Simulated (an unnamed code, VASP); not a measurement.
**AlAs: VASP beside the unnamed code**

Aim: how closely do two programs agree when they are given the same cell, functional and k mesh? The cell is taken from a series of runs on this material, whose earlier steps may have relaxed, scaled, displaced or heated it; both programs get it as it stands.

Calculated with the unnamed code; plane waves, with VASP 6.6.1 beside it; PBE.

### 1. Starting point

The structure is tetragonal, space group I-4m2 (No. 119). The conventional cell has a = 4.010 Å, b = 4.010 Å, c = 5.782 Å, α = 90.00°, β = 90.00°, γ = 90.00°. Nearest to Al lie 4 As at 2.47 Å. Nearest to As lie 4 Al at 2.47 Å. Farther neighbours are not listed.

Structure file:

```cif
data_structure
_symmetry_space_group_name_H-M 'P 1'
_symmetry_Int_Tables_number 1
_cell_length_a 4.0492
_cell_length_b 4.0492
_cell_length_c 4.0098
_cell_angle_alpha 60.321
_cell_angle_beta 60.321
_cell_angle_gamma 59.358
_cell_volume 46.48
loop_
_atom_site_label
_atom_site_type_symbol
_atom_site_fract_x
_atom_site_fract_y
_atom_site_fract_z
_atom_site_occupancy
Al1 Al 0.00000 0.00000 0.00000 1
As2 As 0.75000 0.75000 0.75000 1
```

### 2. VASP: zone-centre phonons, PBE

Second derivatives magnify differences that forces hide, and they need a tight electronic threshold.

Lines of VASP's logs that name or quote its potential files are left out.

Contents of INCAR:

```
SYSTEM = AlAs
PREC = Accurate
ENCUT = 500
EDIFF = 1E-08
NELM = 120
ISMEAR = 0
SIGMA = 0.01
LREAL = .FALSE.
ALGO = Normal
GGA = PE
NBANDS = 10
LORBIT = 11
LWAVE = .FALSE.
LCHARG = .FALSE.
ISIF = 2
IBRION = 8
LEPSILON = .TRUE.
LASPH = .TRUE.
GGA_COMPAT = .FALSE.
EFERMI = MIDGAP
KPAR = 2
```

Contents of POSCAR:

```
AlAs
1.0
    0.0000000000      2.8353790880      2.8907722557
    2.8353790880      0.0000000000      2.8907722557
    2.8353790880      2.8353790880      0.0000000000
Al As
1 1
Direct
    0.0000000000      0.0000000000      0.0000000000
    0.7500000000      0.7500000000      0.7500000000
```

Contents of KPOINTS:

```
Automatic mesh
0
Gamma
12 12 12
0 0 0
```

PAW data sets: Al and As (PBE family, release 64).

Started as:

```sh
$ mpirun -np 2 vasp_std
```

Numbers of over 12 decimals in the logs are rounded to 6 here.

Log:

```text
[banner, memory and clock lines left out]
running    2 mpi-ranks, on    1 nodes
 distrk:  each k-point on    1 cores,    2 groups
 distr:  one band on    1 cores,    1 groups

 POSCAR found type information on POSCAR AlAs
 POSCAR found :  2 types and       2 ions
 LDA part: xc-table for (Slater+PW92), standard interpolation
 POSCAR, INCAR and KPOINTS ok, starting setup
 FFT: planning ... GRIDC
 FFT: planning ... GRID_SOFT
 FFT: planning ... GRID
 WAVECAR not read
 entering main loop
       N       E                     dE             d eps       ncg     rms          rms(c)
DAV:   1     0.137396277655E+02    0.13740E+02   -0.28810E+03  3268   0.575E+02
DAV:   2    -0.867072060557E+01   -0.22410E+02   -0.21458E+02  4220   0.884E+01
DAV:   3    -0.959553546712E+01   -0.92481E+00   -0.92325E+00  4082   0.188E+01
DAV:   4    -0.960249475183E+01   -0.69593E-02   -0.69588E-02  3868   0.189E+00
DAV:   5    -0.960261896072E+01   -0.12421E-03   -0.12421E-03  3930   0.245E-01    0.315E+00
DAV:   6    -0.941619538311E+01    0.18642E+00   -0.35490E-01  3486   0.230E+00    0.182E+00
DAV:   7    -0.938503513568E+01    0.31160E-01   -0.16682E-01  3800   0.172E+00    0.673E-01
DAV:   8    -0.938559706710E+01   -0.56193E-03   -0.11282E-02  3486   0.531E-01    0.109E-01
DAV:   9    -0.938572289664E+01   -0.12583E-03   -0.40460E-04  3888   0.125E-01    0.635E-02
DAV:  10    -0.938586205643E+01   -0.13916E-03   -0.20710E-04  3598   0.826E-02    0.892E-03
DAV:  11    -0.938586363324E+01   -0.15768E-05   -0.23971E-05  4008   0.206E-02    0.682E-03
DAV:  12    -0.938586357374E+01    0.59505E-07   -0.15315E-06  3632   0.716E-03    0.280E-03
DAV:  13    -0.938586368131E+01   -0.10758E-06   -0.68511E-07  3680   0.374E-03    0.149E-03
DAV:  14    -0.938586367193E+01    0.93868E-08   -0.33209E-08  3736   0.977E-04
   1 F= -.93858637E+01 E0= -.93858637E+01  d E =0.000000E+00
 Linear response reoptimize wavefunctions to high precision
DAV:   1    -0.938586368000E+01   -0.80772E-08   -0.45118E-09  3836   0.318E-04
DAV:   2    -0.938586368001E+01   -0.77307E-11   -0.40608E-11  1822   0.493E-05
 Linear response G [H, r] |phi>, progress :
  Direction:   1
       N       E                     dE             d eps       ncg     rms
RMM:   1    -0.420410064434E+02   -0.42041E+02    0.55107E+01  8386   0.445E+01
RMM:   2    -0.341405415349E+02    0.79005E+01   -0.35421E+00  5362   0.113E+01
RMM:   3    -0.341453518766E+02   -0.48103E-02   -0.76297E-02  5443   0.159E+00
RMM:   4    -0.341448422620E+02    0.50961E-03   -0.24659E-03  5791   0.271E-01
RMM:   5    -0.341447717101E+02    0.70552E-04   -0.10249E-04  5748   0.556E-02
RMM:   6    -0.341447702057E+02    0.15044E-05   -0.13455E-05  5985   0.129E-02
RMM:   7    -0.341447695952E+02    0.61051E-06   -0.15232E-06  5967   0.316E-03
RMM:   8    -0.341447696366E+02   -0.41409E-07    0.11057E-06  6237   0.863E-04
RMM:   9    -0.341447694301E+02    0.20652E-06    0.15080E-06  5845   0.291E-04
RMM:  10    -0.341447693847E+02    0.45414E-07   -0.41720E-06  4648   0.145E-04
RMM:  11    -0.341447693919E+02   -0.72021E-08   -0.23327E-06  3522   0.116E-04
RMM:  12    -0.341447693638E+02    0.28052E-07    0.55966E-07  2925   0.113E-04
RMM:  13    -0.341447693872E+02   -0.23413E-07   -0.19645E-07  2369   0.112E-04
RMM:  14    -0.341447694287E+02   -0.41460E-07   -0.34718E-07  2084   0.112E-04
 Linear response G [H, r] |phi>, progress :
  Direction:   2
       N       E                     dE             d eps       ncg     rms
RMM:   1    -0.355060943465E+02   -0.35506E+02    0.88007E+01  8214   0.426E+01
RMM:   2    -0.302837417128E+02    0.52224E+01   -0.28736E+00  5330   0.102E+01
RMM:   3    -0.302913206207E+02   -0.75789E-02   -0.66354E-02  5455   0.145E+00
RMM:   4    -0.302908101710E+02    0.51045E-03   -0.21886E-03  5829   0.250E-01
RMM:   5    -0.302907490306E+02    0.61140E-04   -0.87877E-05  5784   0.517E-02
RMM:   6    -0.302907479913E+02    0.10393E-05   -0.98344E-06  6011   0.121E-02
RMM:   7    -0.302907474988E+02    0.49247E-06    0.26379E-08  6022   0.299E-03
RMM:   8    -0.302907474390E+02    0.59815E-07    0.57091E-06  6218   0.845E-04
RMM:   9    -0.302907473889E+02    0.50046E-07    0.54256E-06  5786   0.297E-04
RMM:  10    -0.302907474047E+02   -0.15740E-07   -0.21611E-06  4519   0.162E-04
RMM:  11    -0.302907474145E+02   -0.97789E-08   -0.27518E-06  3491   0.134E-04
RMM:  12    -0.302907474321E+02   -0.17666E-07   -0.79417E-07  2896   0.131E-04
RMM:  13    -0.302907474284E+02    0.37237E-08   -0.24453E-07  2368   0.130E-04
RMM:  14    -0.302907474305E+02   -0.20880E-08    0.14410E-06  2099   0.130E-04
 Linear response G [H, r] |phi>, progress :
  Direction:   3
       N       E                     dE             d eps       ncg     rms
RMM:   1    -0.387171603228E+02   -0.38717E+02    0.69534E+01  8165   0.433E+01
RMM:   2    -0.322013494378E+02    0.65158E+01   -0.31162E+00  5307   0.107E+01
RMM:   3    -0.322129146418E+02   -0.11565E-01   -0.62588E-02  5412   0.152E+00
[...]
RMM:   5    -0.117642340632E+01   -0.68333E-07   -0.29602E-07  5489   0.305E-03
RMM:   6    -0.117642340977E+01   -0.34485E-08   -0.74302E-09  5555   0.691E-04
 change of polarisation eV/A/(eV/A) component  3 :     1.018    -0.529     2.353
 dielectric tensor                  component  3 :     3.962    -2.059    10.160
 Linear response to external field, progress :
[...]
RMM:   2    -0.117632363083E+01   -0.24952E-01   -0.12163E-02  9125   0.574E-01    0.149E+00
RMM:   3    -0.113594566764E+01    0.40378E-01   -0.35832E-02  9103   0.863E-01    0.843E-01
RMM:   4    -0.119353712560E+01   -0.57591E-01   -0.39316E-02  9133   0.967E-01    0.171E-01
RMM:   5    -0.121805749352E+01   -0.24520E-01   -0.14700E-03  9188   0.241E-01    0.261E-02
RMM:   6    -0.121879181988E+01   -0.73433E-03   -0.53473E-05  9587   0.374E-02    0.162E-02
RMM:   7    -0.122003946256E+01   -0.12476E-02   -0.26554E-05  9117   0.299E-02    0.191E-03
RMM:   8    -0.122006917028E+01   -0.29708E-04   -0.12736E-06  9857   0.389E-03    0.584E-04
RMM:   9    -0.122006633885E+01    0.28314E-05   -0.97884E-08  9518   0.182E-03    0.138E-04
RMM:  10    -0.122006990807E+01   -0.35692E-05    0.82771E-08  9876   0.391E-04    0.700E-05
RMM:  11    -0.122006742624E+01    0.24818E-05    0.16892E-07  8873   0.112E-04    0.125E-05
RMM:  12    -0.122006788798E+01   -0.46174E-06    0.51927E-10  5390   0.342E-05    0.641E-06
 change of polarisation eV/A/(eV/A) component  3 :     0.789     0.177     2.203
 dielectric tensor                  component  3 :     3.072     0.688     9.576
 Linear response DOF=           4
 Linear response progress:
  Degree of freedom:   1/  4
       N       E                     dE             d eps       ncg     rms          rms(c)
RMM:   1    -0.710609830200E-02   -0.71061E-02    0.53229E-04 23467   0.540E-01
RMM:   2    -0.591960481371E-02    0.11865E-02   -0.52873E-04 14723   0.140E-01    0.457E-02
RMM:   3    -0.584911772909E-02    0.70487E-04   -0.24391E-05 15629   0.312E-02    0.289E-02
RMM:   4    -0.578673353181E-02    0.62384E-04   -0.18262E-05 14918   0.310E-02    0.212E-03
RMM:   5    -0.577652194024E-02    0.10212E-04   -0.72768E-07 16140   0.386E-03    0.100E-03
RMM:   6    -0.577081149897E-02    0.57104E-05   -0.14991E-07 15825   0.169E-03    0.351E-04
RMM:   7    -0.577026964631E-02    0.54185E-06   -0.43597E-08 16118   0.515E-04    0.105E-04
RMM:   8    -0.577018485596E-02    0.84790E-07   -0.21414E-08 16297   0.160E-04    0.257E-05
RMM:   9    -0.577016956806E-02    0.15288E-07   -0.13972E-08 16584   0.433E-05    0.700E-06
RMM:  10    -0.577015549855E-02    0.14070E-07   -0.11538E-08 16693   0.137E-05    0.133E-06
RMM:  11    -0.577015928758E-02   -0.37890E-08   -0.13988E-08 17732   0.468E-06    0.699E-07
 first order change of Fermi-energy  -0.78323E-05
 force on displaced ion       1 direction 1 :  -8.954   0.000  -0.000
 Born effective charge ion    1 direction 1 :   2.107   0.000   0.000
 Linear response progress:
  Degree of freedom:   2/  4
       N       E                     dE             d eps       ncg     rms          rms(c)
RMM:   1    -0.709475990687E-02   -0.70948E-02    0.18003E-03 13410   0.546E-01
RMM:   2    -0.599193324411E-02    0.11028E-02   -0.50457E-04  8709   0.139E-01    0.462E-02
RMM:   3    -0.592975796309E-02    0.62175E-04   -0.18404E-05  9171   0.314E-02    0.291E-02
RMM:   4    -0.587906545822E-02    0.50693E-04   -0.16267E-05  8770   0.303E-02    0.231E-03
RMM:   5    -0.586838844520E-02    0.10677E-04   -0.44993E-07  9423   0.412E-03    0.980E-04
RMM:   6    -0.586292219028E-02    0.54663E-05   -0.83858E-08  9218   0.167E-03    0.362E-04
RMM:   7    -0.586230196229E-02    0.62023E-06   -0.42903E-09  9396   0.530E-04    0.105E-04
RMM:   8    -0.586216998968E-02    0.13197E-06    0.17639E-09  9524   0.149E-04    0.346E-05
RMM:   9    -0.586216153257E-02    0.84571E-08    0.23901E-09  9567   0.527E-05    0.601E-06
 first order change of Fermi-energy   0.13636E+01
 force on displaced ion       1 direction 3 :   0.000   0.000  -9.049
 Born effective charge ion    1 direction 3 :   0.000   0.000   2.196
 Linear response progress:
  Degree of freedom:   3/  4
       N       E                     dE             d eps       ncg     rms          rms(c)
RMM:   1    -0.447292472373E-01   -0.44729E-01    0.86151E-02 22018   0.116E+00
RMM:   2    -0.447891469249E-01   -0.59900E-04   -0.84867E-04 15187   0.194E-01    0.835E-02
RMM:   3    -0.449912672085E-01   -0.20212E-03   -0.56338E-05 15715   0.403E-02    0.486E-02
RMM:   4    -0.454432673187E-01   -0.45200E-03   -0.49591E-05 15487   0.381E-02    0.610E-03
RMM:   5    -0.454401338648E-01    0.31335E-05   -0.15940E-06 16215   0.753E-03    0.218E-03
RMM:   6    -0.454332272647E-01    0.69066E-05   -0.30775E-08 16736   0.107E-03    0.129E-03
RMM:   7    -0.454294788165E-01    0.37484E-05   -0.20944E-08 15945   0.892E-04    0.887E-05
RMM:   8    -0.454295361952E-01   -0.57379E-07    0.13330E-09 16763   0.177E-04    0.602E-05
RMM:   9    -0.454297269119E-01   -0.19072E-06    0.28848E-09 16472   0.733E-05    0.957E-06
RMM:  10    -0.454297539513E-01   -0.27039E-07    0.32906E-09 17557   0.144E-05    0.523E-06
RMM:  11    -0.454297619240E-01   -0.79727E-08    0.39630E-09 16736   0.787E-06    0.818E-07
 first order change of Fermi-energy   0.48861E-04
 force on displaced ion       2 direction 1 :  -8.950   0.000   0.000
 Born effective charge ion    2 direction 1 :  -2.113   0.000   0.000
 Linear response progress:
  Degree of freedom:   4/  4
       N       E                     dE             d eps       ncg     rms          rms(c)
RMM:   1    -0.447971743128E-01   -0.44797E-01    0.88118E-02 12770   0.116E+00
RMM:   2    -0.448953480457E-01   -0.98174E-04   -0.85311E-04  8951   0.194E-01    0.853E-02
RMM:   3    -0.451046630580E-01   -0.20932E-03   -0.60973E-05  9179   0.415E-02    0.495E-02
RMM:   4    -0.455697281764E-01   -0.46507E-03   -0.54444E-05  9013   0.392E-02    0.634E-03
RMM:   5    -0.455668747063E-01    0.28535E-05   -0.17506E-06  9420   0.799E-03    0.226E-03
RMM:   6    -0.455598928050E-01    0.69819E-05   -0.30432E-08  9733   0.111E-03    0.134E-03
RMM:   7    -0.455561565858E-01    0.37362E-05   -0.19365E-08  9315   0.888E-04    0.982E-05
RMM:   8    -0.455562257008E-01   -0.69115E-07   -0.19166E-09  9780   0.177E-04    0.568E-05
RMM:   9    -0.455564043677E-01   -0.17867E-06   -0.10362E-09  9542   0.761E-05    0.941E-06
RMM:  10    -0.455564217659E-01   -0.17398E-07   -0.49922E-10 10226   0.139E-05    0.563E-06
RMM:  11    -0.455564319925E-01   -0.10227E-07    0.26880E-10  9630   0.776E-06    0.129E-06
RMM:  12    -0.455564354509E-01   -0.34584E-08   -0.10360E-09  8651   0.519E-06    0.552E-07
 first order change of Fermi-energy  -0.13630E+01
 force on displaced ion       2 direction 3 :  -0.000  -0.000  -9.047
 Born effective charge ion    2 direction 3 :   0.000   0.000  -2.202
 Born effective charges drift removed
 Linear response finished
```

Hardware: 2 MPI ranks of Intel Xeon Platinum 8488C (Sapphire Rapids), shared host.

Parts of OUTCAR (step 2):

```text
ion  position               nearest neighbor table
   1  0.000  0.000  0.000-   2 2.47   2 2.47   2 2.47   2 2.47
   2  0.750  0.750  0.750-   1 2.47   1 2.47   1 2.47   1 2.47

  LATTYP: Found a body centered tetragonal cell.
 ALAT       =     4.0098315607
 C/A-ratio  =     1.4418422380

 Subroutine GETGRP returns: Found  8 space group operations
 (whereof  8 operations were pure point group operations)

The static configuration has the point symmetry D_2d.

 Found    163 irreducible k-points:

   k-points           NKPTS =    163   k-points in BZ     NKDIM =    163   number of bands    NBANDS=     10

   dimension x,y,z NGX =    30 NGY =   30 NGZ =   30
   dimension x,y,z NGXF=    60 NGYF=   60 NGZF=   60

   ENCUT  =  500.0 eV  36.75 Ry    6.06 a.u.   7.38  7.38  7.31*2*pi/ulx,y,z

   NELECT =       8.0000    total number of electrons

 k-points in reciprocal lattice and weights: Automatic mesh
   0.00000000  0.00000000  0.00000000       0.001
   0.08333333  0.00000000  0.00000000       0.005
   0.16666667  0.00000000  0.00000000       0.005
   0.25000000 -0.00000000  0.00000000       0.005
   0.33333333  0.00000000  0.00000000       0.005
   0.41666667  0.00000000  0.00000000       0.005
   0.50000000 -0.00000000  0.00000000       0.002
   0.08333333  0.08333333  0.00000000       0.001
   0.16666667  0.08333333  0.00000000       0.005
[...]
-0.33333333  0.16666667  0.50000000       0.002
  -0.25000000  0.25000000  0.50000000       0.001

 average (electrostatic) potential at core
       1 -76.4261       2 -49.7881

  Total        0.3708062      0.3708062      0.0522963      0.0000000      0.0000000      0.0000000
  in kB       12.7817842     12.7817842      1.8026680      0.0000000      0.0000000      0.0000000
  external PRESSURE =       9.1220788 kB  Pullay stress =       0.0000000 kB

  energy-cutoff  :      500.00
  volume of cell :       46.48
      direct lattice vectors                 reciprocal lattice vectors
     0.000000000  2.835379088  2.890772256    -0.176343263  0.176343263  0.172964162
     2.835379088  0.000000000  2.890772256     0.176343263 -0.176343263  0.172964162
     2.835379088  2.835379088  0.000000000     0.176343263  0.176343263 -0.172964162

 POSITION                                       TOTAL-FORCE (eV/Angst)
 -----------------------------------------------------------------------------------
      0.00000      0.00000      0.00000         0.000000      0.000000      0.000000
      4.25307      4.25307      4.33616         0.000000      0.000000     -0.000000
 -----------------------------------------------------------------------------------
    total drift:                                0.000000      0.000000      0.000000

 MACROSCOPIC STATIC DIELECTRIC TENSOR (including local field effects in DFT)
 ------------------------------------------------------
           9.470727     0.000000     0.000000
           0.000000     9.470727     0.000000
           0.000000    -0.000000     9.576017
 ------------------------------------------------------

 PIEZOELECTRIC TENSOR (including local field effects)  for field in x, y, z        (C/m^2)
          XX          YY          ZZ          XY          YZ          ZX
  --------------------------------------------------------------------------------
  x     0.00000     0.00000     0.00000     0.00000     0.67139     0.00000
  y     0.00000     0.00000    -0.00000     0.00000     0.00000     0.67139
  z     0.00000     0.00000     0.00000     0.65902     0.00000     0.00000

 BORN EFFECTIVE CHARGES (including local field effects) (in |e|, cummulative output)
 ---------------------------------------------------------------------------------
 ion    1
    1     2.11111    -0.00000     0.00000
    2     0.00000     2.11111     0.00000
    3     0.00000     0.00000     2.19899
 ion    2
    1    -2.11111     0.00000    -0.00000
    2     0.00000    -2.11111     0.00000
    3     0.00000     0.00000    -2.19899

 Eigenvectors and eigenvalues of the dynamical matrix
 ----------------------------------------------------

   1 f  =   10.558396 THz    66.340356 2PiTHz  352.190166 cm-1    43.665996 meV
             X         Y         Z           dx          dy          dz
      0.000000  0.000000  0.000000     0.000000    0.000000    0.857480
      4.253069  4.253069  4.336158     0.000000    0.000000   -0.514517

   2 f  =   10.502369 THz    65.988334 2PiTHz  350.321337 cm-1    43.434291 meV
             X         Y         Z           dx          dy          dz
      0.000000  0.000000  0.000000     0.857507    0.000000    0.000000
      4.253069  4.253069  4.336158    -0.514472    0.000000    0.000000

   3 f  =   10.502369 THz    65.988334 2PiTHz  350.321337 cm-1    43.434291 meV
             X         Y         Z           dx          dy          dz
      0.000000  0.000000  0.000000     0.000000    0.857507    0.000000
      4.253069  4.253069  4.336158     0.000000   -0.514472    0.000000

   4 f/i=    0.000525 THz     0.003300 2PiTHz    0.017520 cm-1     0.002172 meV
             X         Y         Z           dx          dy          dz
      0.000000  0.000000  0.000000     0.000000    0.000000   -0.514517
      4.253069  4.253069  4.336158     0.000000    0.000000   -0.857480

   5 f/i=    0.001068 THz     0.006709 2PiTHz    0.035617 cm-1     0.004416 meV
             X         Y         Z           dx          dy          dz
      0.000000  0.000000  0.000000     0.000000   -0.514472    0.000000
      4.253069  4.253069  4.336158     0.000000   -0.857507    0.000000

   6 f/i=    0.001068 THz     0.006709 2PiTHz    0.035617 cm-1     0.004416 meV
             X         Y         Z           dx          dy          dz
      0.000000  0.000000  0.000000    -0.514472    0.000000    0.000000
      4.253069  4.253069  4.336158    -0.857507    0.000000    0.000000

 MACROSCOPIC STATIC DIELECTRIC TENSOR IONIC CONTRIBUTION
 ------------------------------------------------------
           1.938270    -0.000000     0.000000
          -0.000000     1.938270    -0.000000
           0.000000    -0.000000     2.080628
 ------------------------------------------------------

 ELASTIC MODULI CONTR FROM IONIC RELAXATION (kBar)
 Direction    XX          YY          ZZ          XY          YZ          ZX
 --------------------------------------------------------------------------------
 XX           0.0000      0.0000      0.0000      0.0000      0.0000      0.0000
 YY           0.0000      0.0000      0.0000      0.0000      0.0000      0.0000
 ZZ           0.0000      0.0000      0.0000      0.0000      0.0000      0.0000
 XY           0.0000      0.0000      0.0000   -204.4161     -0.0000      0.0000
 YZ           0.0000      0.0000      0.0000     -0.0000   -213.7934      0.0000
 ZX           0.0000      0.0000      0.0000      0.0000      0.0000   -201.4049
 --------------------------------------------------------------------------------

 PIEZOELECTRIC TENSOR IONIC CONTR  for field in x, y, z        (C/m^2)
          XX          YY          ZZ          XY          YZ          ZX
  --------------------------------------------------------------------------------
  x     0.00000     0.00000     0.00000    -0.00000    -0.60573     0.00000
  y     0.00000     0.00000     0.00000     0.00000     0.00000    -0.58791
  z     0.00000     0.00000     0.00000    -0.61366    -0.00000     0.00000
```

The dielectric response converges more slowly with the mesh than energies do, so tensor and charges may still move on a finer one.

(Part 1 of 2 ends here.)

[Lines on the potential files, build, host, timing and source positions are cut from VASP's logs without a mark.]

[Logs are printed without paths, hosts, clocks, repeated set-up lines and the standing remarks that a program may print on its own settings, such as how far it seeks lower states.]

[Hosts, paths, dates, database ids (printed as entryN), source tags and the programs' standing remarks are cut or masked in the printed files.]

[VASP runs that did not converge can be left out without a line of their own.]
